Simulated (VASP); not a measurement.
# NaNiO2: pressure against volume, fitted and tested on a withheld row

System: NaNiO2, 1 Na, 1 Ni and 2 O in the cell, space group C2/m. From the study “A VASP study of NaNiO2 (r2SCAN): structure first, properties next”.

Method: r2SCAN, spin-polarised from a ferromagnetic start; plane waves and PAW (Na_pv, Ni, O) (VASP 6.6.1). Settings shared by all rows: PAW datasets (Na_pv, Ni, O), PAW release PBE 64, 11×11×5 k-mesh, ENCUT 520 eV, ISMEAR 0, SIGMA 0.05 eV, starting moments 0.003 0.847 0.063 0.063 μB. The run is spin-polarised, with a total moment of 1.00 μB a cell. Of 4 collinear starts at r2SCAN, the lowest ends ferromagnetic, by a margin too small to settle the order; experiment finds antiferromagnetic order below 23 K (arxiv:cond-mat/0409727). Semilocal functionals usually underestimate gaps. Only a few collinear orders were tried, on the cell as listed. No search among competing phases was made, and a listed structure need not be the one stable at ambient conditions. All values are for a static lattice at zero temperature.

Each row is one run; the cell is scaled evenly and the fractional positions agree within 0.0002.

Results; the value marked ? is withheld:

```csv
volume (Å³/atom),pressure (GPa)
9.1629,11.97
9.3579,7.54
9.5528,3.55
9.7478,0.01
9.9427,-3.12
10.138,?
10.333,-8.40
```

What pressure should the row at volume = 10.138 Å³/atom hold? Fit a suitable law to the other rows.

**Law.** The bulk modulus is B = −dP/d ln V, and it changes with volume, so the pressure is fitted as a parabola in u = ln(V/9.7478). In symbols, P = c0 + c1 u + c2 u², with pressure in GPa.

**Fit.** Least squares on 6 rows gives c0 = 0.013666, c1 = -167.87 and c2 = 407.025.

```csv
volume (Å³/atom),u,computed,fit,computed − fit
9.1629,-0.061879,11.97,11.960,0.010
9.3579,-0.040821,7.54,7.544,-0.004
9.5528,-0.020207,3.55,3.572,-0.022
9.7478,0,0.01,0.014,-0.004
9.9427,0.019797,-3.12,-3.150,0.030
10.333,0.058301,-8.40,-8.390,-0.010
```

At V = 9.7478, where u = 0, the slope gives B = −dP/d ln V = 168 GPa. The fit crosses zero pressure at u = 8.1e-5, V = 9.749 Å³/atom.

Shape and fractional positions are held, so this modulus can lie above that of a cell free to relax.

**Prediction.** At volume = 10.138 Å³/atom, u = 0.039249, so the law predicts -5.948 GPa. The computed value is -5.91 GPa, 0.038 above the prediction (0.6 % of it). The row lies between fitted rows, so this is an interpolation. The miss is 2.3 times the rms residual of the fit, 0.017.

Measured cost of this study's runs, whether or not they are used above (VASP, SCF, r2SCAN, spin-polarised, NaNiO2, 4 atoms, k-mesh 11×11×5, cutoff 520 eV): 7 runs, 2.5 to 3.4 min each, on 8 MPI ranks of AMD EPYC 9R14 (Zen 4), shared host.

[Lines on the potential files, build, host, timing and source positions are cut from VASP's logs without a mark.]

[Logs are printed without paths, hosts, clocks, repeated set-up lines and the standing remarks that a program may print on its own settings, such as how far it seeks lower states.]

[Hosts, paths, dates, database ids (printed as entryN), source tags and the programs' standing remarks are cut or masked in the printed files.]

[A measured line is paired with the nearest computed mode of its activity, which favours agreement.]

[In band tables of VASP the shares of atoms and orbitals are scaled to a sum of 1 inside the atoms' spheres.]
